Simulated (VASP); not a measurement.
# Mn3IrN (Pm-3m) in VASP: single point with PBEsol

Aim: the single point of Mn3IrN with PBEsol.

Program: VASP 6.6.1. These are calculated values, not measurements. Logs are shortened: lines on timing, memory, paths and dates and some standing lists are left out, and cuts for length are marked.

**1. The cell of the first run**

The structure is cubic, space group Pm-3m (No. 221). The conventional cell has a = 3.713 Å, b = 3.713 Å, c = 3.713 Å, α = 90.00°, β = 90.00°, γ = 90.00°. Mn (site symmetry 4/mmm) has 2 N at 1.86 Å within 2.5 Å. Within 3.5 Å of Ir (site symmetry m-3m) lie 12 Mn at 2.63 Å and 8 N at 3.22 Å. Within 2.5 Å of N (site symmetry m-3m) lie 6 Mn at 1.86 Å.

**2. Single point, PBEsol**

The input, POSCAR:

```
Mn3IrN
1.0
    3.7126993431      0.0000000000      0.0000000000
    0.0000000000      3.7126993431      0.0000000000
    0.0000000000      0.0000000000      3.7126993431
Mn Ir N
3 1 1
Direct
    0.0000000000      0.5000000000      0.5000000000
    0.5000000000      0.0000000000      0.5000000000
    0.5000000000      0.5000000000      0.0000000000
    0.0000000000      0.0000000000      0.0000000000
    0.5000000000      0.5000000000      0.5000000000
```

The input, INCAR.step1:

```
SYSTEM = Mn3IrN
PREC = Accurate ; ENCUT = 520
EDIFF = 1E-6 ; ISMEAR = 0
SIGMA = 0.1 ; LREAL = .FALSE.
LASPH = .TRUE. ; NELM = 60
ALGO = Normal ; ISIF = 2
LWAVE = .FALSE. ; LCHARG = .TRUE.
LMAXMIX = 4 ; GGA = PS
NBANDS = 34
```

The input, KPOINTS.step1:

```
regular mesh
0
G
  10 10 10
  0 0 0
```

The input, INCAR.step2:

```
SYSTEM = Mn3IrN
PREC = Accurate ; ENCUT = 520
EDIFF = 1E-6 ; ISMEAR = -5
SIGMA = 0.1 ; LREAL = .FALSE.
LASPH = .TRUE. ; NELM = 60
ALGO = Normal ; ISIF = 2
LWAVE = .FALSE. ; LCHARG = .FALSE.
LMAXMIX = 4 ; GGA = PS
LORBIT = 11 ; NBANDS = 34
NEDOS = 2001 ; ICHARG = 11
```

The input, KPOINTS.step2:

```
regular mesh
0
G
  15 15 15
  0 0 0
```

Potentials or basis: VASP PAW PBE potentials, release 64 (Mn_pv, Ir, N).

On the command line:

```bash
$ cat potpaw_PBE.64/Mn_pv/POTCAR potpaw_PBE.64/Ir/POTCAR potpaw_PBE.64/N/POTCAR > POTCAR
$ cp INCAR.step1 INCAR
$ cp KPOINTS.step1 KPOINTS
$ mpirun -np 1 vasp_std > vasp.out
$ cp INCAR.step2 INCAR
$ cp KPOINTS.step2 KPOINTS
$ mpirun -np 1 vasp_std > vasp.out
```

OUTCAR:

```text
SYSTEM = Mn3IrN
   PREC = Accurate
   ENCUT = 520
   EDIFF = 1E-6
   ISMEAR = -5
   LREAL = .FALSE.
   LASPH = .TRUE.
   NELM = 60
   ISIF = 2
   GGA = PS
   LORBIT = 11
   ICHARG = 11

 ion  position               nearest neighbor table
   1  0.000  0.500  0.500-   5 1.86   5 1.86   4 2.63   2 2.63   3 2.63   4 2.63   2 2.63   4 2.63
                             4 2.63   2 2.63   3 2.63   3 2.63   3 2.63   2 2.63
   2  0.500  0.000  0.500-   5 1.86   5 1.86   4 2.63   1 2.63   3 2.63   4 2.63   1 2.63   3 2.63
                             3 2.63   3 2.63   1 2.63   4 2.63   4 2.63   1 2.63
   3  0.500  0.500  0.000-   5 1.86   5 1.86   4 2.63   1 2.63   1 2.63   2 2.63   2 2.63   2 2.63
                             4 2.63   2 2.63   1 2.63   4 2.63   1 2.63   4 2.63
   4  0.000  0.000  0.000-   1 2.63   2 2.63   3 2.63   1 2.63   2 2.63   1 2.63   3 2.63   1 2.63
                             2 2.63   3 2.63   2 2.63   3 2.63
   5  0.500  0.500  0.500-   1 1.86   2 1.86   3 1.86   3 1.86   2 1.86   1 1.86

  LATTYP: Found a simple cubic cell.
 ALAT       =     3.7126993431

  Lattice vectors:

 A1 = (   3.7126993431,   0.0000000000,   0.0000000000)
 A2 = (   0.0000000000,   3.7126993431,   0.0000000000)
 A3 = (   0.0000000000,   0.0000000000,   3.7126993431)

Analysis of symmetry for initial positions (statically):
=====================================================================
 Subroutine PRICEL returns:
 Original cell was already a primitive cell.

 Routine SETGRP: Setting up the symmetry group for a
 simple cubic supercell.

 Subroutine GETGRP returns: Found 48 space group operations
 (whereof 48 operations were pure point group operations)
 out of a pool of 48 trial point group operations.

The static configuration has the point symmetry O_h .

Analysis of symmetry for dynamics (positions and initial velocities):
=====================================================================
 Subroutine PRICEL returns:
 Original cell was already a primitive cell.

 Routine SETGRP: Setting up the symmetry group for a
 simple cubic supercell.

 Subroutine GETGRP returns: Found 48 space group operations
 (whereof 48 operations were pure point group operations)
 out of a pool of 48 trial point group operations.

The dynamic configuration has the point symmetry O_h .

 Subroutine INISYM returns: Found 48 space group operations
 (whereof 48 operations are pure point group operations),
 and found     1 'primitive' translations

----------------------------------------------------------------------------------------

                                     Primitive cell

  volume of cell :      51.1764

  direct lattice vectors                    reciprocal lattice vectors
     3.712699343  0.000000000  0.000000000     0.269345807  0.000000000  0.000000000
     0.000000000  3.712699343  0.000000000     0.000000000  0.269345807  0.000000000
     0.000000000  0.000000000  3.712699343     0.000000000  0.000000000  0.269345807

  length of vectors
     3.712699343  3.712699343  3.712699343     0.269345807  0.269345807  0.269345807

  position of ions in fractional coordinates (direct lattice)
     0.000000000  0.500000000  0.500000000
     0.500000000  0.000000000  0.500000000
     0.500000000  0.500000000  0.000000000
     0.000000000  0.000000000  0.000000000
     0.500000000  0.500000000  0.500000000

  ion indices of the primitive-cell ions
   primitive index   ion index
                 1           1
                 2           2
                 3           3
                 4           4
                 5           5

----------------------------------------------------------------------------------------

 KPOINTS: regular mesh

Automatic generation of k-mesh.
 Grid dimensions read from file:
 generate k-points for:   15   15   15

 Generating k-lattice:

  Cartesian coordinates                     Fractional coordinates (reciprocal lattice)
     0.017956387  0.000000000  0.000000000     0.066666667  0.000000000  0.000000000
     0.000000000  0.017956387  0.000000000     0.000000000  0.066666667  0.000000000
     0.000000000  0.000000000  0.017956387     0.000000000  0.000000000  0.066666667

  Length of vectors
     0.017956387  0.017956387  0.017956387

  Shift w.r.t. Gamma in fractional coordinates (k-lattice)
     0.000000000  0.000000000  0.000000000

 TETIRR: Found   1667 inequivalent tetrahedra from    20250

 Subroutine IBZKPT returns following result:
 ===========================================

 Found    120 irreducible k-points:

 Following reciprocal coordinates:
            Coordinates               Weight
  0.000000  0.000000  0.000000      1.000000
  0.066667  0.000000  0.000000      6.000000
  0.133333  0.000000  0.000000      6.000000
  0.200000  0.000000  0.000000      6.000000
  0.266667  0.000000  0.000000      6.000000
  0.333333  0.000000  0.000000      6.000000
[... 16 lines left out ...]
  0.266667  0.200000  0.000000     24.000000
  0.333333  0.200000  0.000000     24.000000
 [... further k-points ...]
   k-points           NKPTS =    120   k-points in BZ     NKDIM =    120   number of bands    NBANDS=     34
   number of dos      NEDOS =   2001   number of ions     NIONS =      5
   total plane-waves  NPLWV =  21952
   dimension x,y,z NGX =    28 NGY =   28 NGZ =   28
   dimension x,y,z NGXF=    56 NGYF=   56 NGZF=   56
   ions per type =               3   1   1
   NGX,Y,Z   is equivalent  to a cutoff of  12.54, 12.54, 12.54 a.u.
   NGXF,Y,Z  is equivalent  to a cutoff of  25.08, 25.08, 25.08 a.u.
 SYSTEM =  Mn3IrN
   PREC   = accura    normal or accurate (medium, high low for compatibility)
   ISTART =      0    job   : 0-new  1-cont  2-samecut
   ICHARG =     11    charge: 1-file 2-atom 10-const
   ISPIN  =      1    spin polarized calculation?
   LNONCOLLINEAR =      F non collinear calculations
   LSORBIT =      F    spin-orbit coupling
   LASPH  =      T    aspherical Exc in radial PAW
   ENCUT  =  520.0 eV  38.22 Ry    6.18 a.u.   6.90  6.90  6.90*2*pi/ulx,y,z
   NELM   =     60;   NELMIN=  2; NELMDL=  0     # of ELM steps
   EDIFF  = 0.1E-05   stopping-criterion for ELM
   LREAL  =      F    real-space projection
   EDIFFG = 0.1E-04   stopping-criterion for IOM
   NSW    =      0    number of steps for IOM
   IBRION =     -1    ionic relax: 0-MD 1-quasi-New 2-CG
   NFREE  =      0    steps in history (QN), initial steepest desc. (CG)
   ISIF   =      2    stress and relaxation
   ISYM   =      2    0-nonsym 1-usesym 2-fastsym
   POTIM  = 0.5000    time-step for ionic-motion
   TEBEG  =    0.0;   TEEND  =   0.0 temperature during run
   PSTRESS=    0.0 pullay stress
   NELECT =      53.0000    total number of electrons
   NUPDOWN=      -1.0000    fix difference up-down
   EMIN   =  10.00;   EMAX   =-10.00  energy-range for DOS
   EFERMI =   0.00;   METHOD = LEGACY
   ISMEAR =    -5;   SIGMA  =   0.10  broadening in eV -4-tet -1-fermi 0-gaus
   EFERMI_NEDOS =   21; number of points for ismear=-14 and -15
   IALGO  =     38    algorithm
   IMIX   =      4    mixing-type and parameters
     AMIX     =   0.40;   BMIX     =  1.00
     AMIX_MAG =   1.60;   BMIX_MAG =  1.00
  volume/ion in A,a.u.               =      10.24        69.07
  Fermi-wavevector in a.u.,A,eV,Ry     =   1.656318  3.129987 37.326069  2.743389
  Thomas-Fermi vector in A             =   2.744263
   LORBIT       =     11    0 simple, 1 ext, 2 COOP (PROOUT), +10 PAW based schemes
   GGA     = PS    functional components
   LHFCALC =     F    Hartree Fock is set to
   AEXX    =    0.0000 exact exchange contribution
   IVDW    =     0    specifies the selected vdW correction
   LEPSILON=     F    determine dielectric tensor
   LRPA    =     F    only Hartree local field effects (RPA)
 non-spin polarized calculation
 Fermi weights with tetrahedron method with Bloechl corrections
  energy-cutoff  :      520.00
  volume of cell :       51.18
 maximum number of plane-waves:      1398
 NGX is ok and might be reduce to    28

 number of electron      53.0000050 magnetization

 Free energy of the ion-electron system (eV)
  ---------------------------------------------------
  ext. energy  EPLUGINS =         0.00000000
  ---------------------------------------------------
  free energy    TOTEN  =       -48.81024105 eV

  energy without entropy =      -48.81024105  energy(sigma->0) =      -48.81024105

 E-fermi :  10.6076     XC(G=0): -14.1914

 val. band max:       10.6961202693   @ k =   0.2667   0.0000   0.0000
 cond. band min:      10.5741844706   @ k =   0.2667   0.2000   0.1333
 fundamental gap:     -0.1219357987
 Fermi energy:        10.6075677447

 k-point     1 :       0.0000    0.0000    0.0000
  band No.  band energies     occupation
      1     -38.0729      2.00000
      2     -38.0729      2.00000
      3     -38.0729      2.00000
      4     -37.5115      2.00000
      5     -37.5115      2.00000
      6     -37.5115      2.00000
[... 26 lines left out ...]
     33      12.3038      0.00000
     34      14.5541      0.00000

 k-point     2 :       0.0667    0.0000    0.0000
  band No.  band energies     occupation
      1     -38.0719      2.00000
      2     -38.0719      2.00000
      3     -38.0714      2.00000
      4     -37.5126      2.00000
      5     -37.5123      2.00000
      6     -37.5123      2.00000
[... 26 lines left out ...]
     33      12.3035      0.00000
     34      14.5636      0.00000

 k-point     3 :       0.1333    0.0000    0.0000
  band No.  band energies     occupation
      1     -38.0691      2.00000
      2     -38.0691      2.00000
      3     -38.0670      2.00000
      4     -37.5195      2.00000
      5     -37.5150      2.00000
      6     -37.5150      2.00000
[... 26 lines left out ...]
     33      12.3026      0.00000
     34      14.5947      0.00000

 k-point     4 :       0.2000    0.0000    0.0000
  band No.  band energies     occupation
      1     -38.0648      2.00000
      2     -38.0648      2.00000
      3     -38.0603      2.00000
      4     -37.5298      2.00000
      5     -37.5194      2.00000
      6     -37.5194      2.00000
[... 26 lines left out ...]
     33      12.3014      0.00000
     34      14.6481      0.00000

 k-point     5 :       0.2667    0.0000    0.0000
  band No.  band energies     occupation
      1     -38.0599      2.00000
      2     -38.0599      2.00000
      3     -38.0523      2.00000
      4     -37.5420      2.00000
      5     -37.5245      2.00000
      6     -37.5245      2.00000
[... 621 lines left out ...]
 k-point    22 :       0.2000    0.2000    0.0000
  band No.  band energies     occupation
      1     -38.1109      2.00000
      2     -38.0567      2.00000
      3     -37.9984      2.00000
      4     -37.5743      2.00000
      5     -37.5232      2.00000
      6     -37.5207      2.00000
[... 26 lines left out ...]
     33      11.9505      0.00000
     34      14.5972      0.00000

 k-point    23 :       0.2667    0.2000    0.0000
  band No.  band energies     occupation
      1     -38.1213      2.00000
      2     -38.0516      2.00000
      3     -37.9782      2.00000
      4     -37.5908      2.00000
      5     -37.5279      2.00000
      6     -37.5253      2.00000
[... 26 lines left out ...]
     33      12.0004      0.00000
     34      14.5351      0.00000

 k-point    24 :       0.3333    0.2000    0.0000
  band No.  band energies     occupation
      1     -38.1288      2.00000
      2     -38.0467      2.00000
      3     -37.9608      2.00000
      4     -37.6047      2.00000
      5     -37.5336      2.00000
      6     -37.5302      2.00000
[... 26 lines left out ...]
     33      11.9177      0.00000
     34      14.5187      0.00000

 [... further k-points ...]

------------------------ aborting loop because EDIFF is reached ----------------------------------------

  FORCE on cell =-STRESS in cart. coord.  units (eV):
  Direction    XX          YY          ZZ          XY          YZ          ZX
  --------------------------------------------------------------------------------------
  -------------------------------------------------------------------------------------
  Total       -0.4059797     -0.4059797     -0.4059797      0.0000000      0.0000000     -0.0000000
  in kB      -12.7100013    -12.7100013    -12.7100013      0.0000000      0.0000000     -0.0000000
  external PRESSURE =     -12.7100013 kB  Pullay stress =       0.0000000 kB

 VOLUME and BASIS-vectors are now :
 -----------------------------------------------------------------------------
  energy-cutoff  :      520.00
  volume of cell :       51.18
      direct lattice vectors                 reciprocal lattice vectors
     3.712699343  0.000000000  0.000000000     0.269345807  0.000000000  0.000000000
     0.000000000  3.712699343  0.000000000     0.000000000  0.269345807  0.000000000
     0.000000000  0.000000000  3.712699343     0.000000000  0.000000000  0.269345807

 POSITION                                       TOTAL-FORCE (eV/Angst)
 -----------------------------------------------------------------------------------
      0.00000      1.85635      1.85635         0.000000      0.000000      0.000000
      1.85635      0.00000      1.85635         0.000000      0.000000      0.000000
      1.85635      1.85635      0.00000         0.000000      0.000000      0.000000
      0.00000      0.00000      0.00000         0.000000      0.000000      0.000000
      1.85635      1.85635      1.85635         0.000000      0.000000      0.000000
 -----------------------------------------------------------------------------------
    total drift:                                0.000000      0.000000      0.000000

  FREE ENERGIE OF THE ION-ELECTRON SYSTEM (eV)
  ---------------------------------------------------
  free  energy   TOTEN  =       -48.8102410543 eV

  energy  without entropy=      -48.8102410543  energy(sigma->0) =      -48.81024105

 total charge

# of ion       s       p       d       tot
------------------------------------------
    1        0.363   6.441   5.249  12.052
    2        0.363   6.441   5.249  12.052
    3        0.363   6.441   5.249  12.052
    4        0.732   0.680   7.016   8.428
    5        1.260   2.587   0.000   3.848
--------------------------------------------------
tot          3.081  22.589  22.762  48.432
```

Wall time 96 s (1 thread of Intel Xeon 6975P-C (Granite Rapids), shared host); peak memory 0.29 GiB.

What came out:

- Valence electrons inside the program's atomic spheres: Mn 12.05; Ir 8.43; N 3.85

Levels at points of the mesh, in eV from the Fermi level:
| k point | band 24 | band 25 | band 26 | band 27 | band 28 | band 29 | band 30 | band 31 |
| --- | --- | --- | --- | --- | --- | --- | --- | --- |
| (0.00, 0.00, 0.00) | -0.61 | 0.84 | 0.84 | 0.88 | 0.88 | 0.88 | 0.93 | 1.70 |

Caveat: the PAW data sets were made with another functional, which shifts forces and pressure a little; spin-orbit coupling is left out, which moves the levels of the heavy elements; the run has no spin polarisation. Spin polarisation is off, so any magnetic state and its effect on volume and gap are missing.
